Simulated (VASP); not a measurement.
# CeC under changes of volume

One of the cells (17.846 Å³/atom); the others are scaled copies at fixed shape and fractional positions:

```
CELL_PARAMETERS angstrom
0.00000 2.61326 2.61326
2.61326 0.00000 2.61326
2.61326 2.61326 0.00000
ATOMIC_POSITIONS crystal
Ce 0.00000 0.00000 0.00000
C 0.50000 0.50000 0.50000
```

The cell comes from a database or a generator and needn't be the stable form of this composition.

| Property | Result |
| --- | --- |
| Program | VASP 6.6.1 |
| Functional | PBE |
| Potentials or basis | VASP PAW PBE potentials, release 64 (Ce, C) |
| Cutoff | 520 eV |
| k mesh | 9 × 9 × 9 |
| Occupations | fermi-dirac, width 0.05 eV |
| Spin | collinear spin, ferromagnetic start |
| Starting moments | [1.0, 0.0] μB |

```tsv
volume (Å³/atom)	energy over the lowest point (meV/atom)	pressure (GPa)
16.447	21.76	7.8
16.797	?	?
17.146	0.00	2.2
17.846	0.08	-2.3
18.196	6.94	-4.3
18.546	17.70	-5.9
```

**Question.** What does the run at 16.797 Å³/atom give?

**Answer.** Energy over the lowest point 7.84 meV/atom; pressure 4.8 GPa.

Worked out: A Birch-Murnaghan fit of order 3 (a polynomial in V^(-2/3)) to the other rows has its minimum at 17.49 Å³/atom with B0 = V·E''(V) = 112 GPa and B' = 4.5. It gives 7.82 meV/atom at 16.797 Å³/atom, against the run's 7.84, and -dE/dV = 4.9 GPa, against 4.8.

Energies are extrapolated to zero smearing.

Caveats: the magnetic or orbital state may not be the lowest; without U or exact exchange the f levels are misplaced, which can close gaps and shift moments and volumes.

Time and hardware: 6 timed runs behind this (PBE equation of state; inputs of 2 atoms) took 51 to 62 s of wall time each (median 58 s), on one MPI rank of AMD EPYC 9R45 (Zen 5). Launch command: `mpirun -np 1 vasp_std > vasp.out`. The hosts were shared with other jobs.
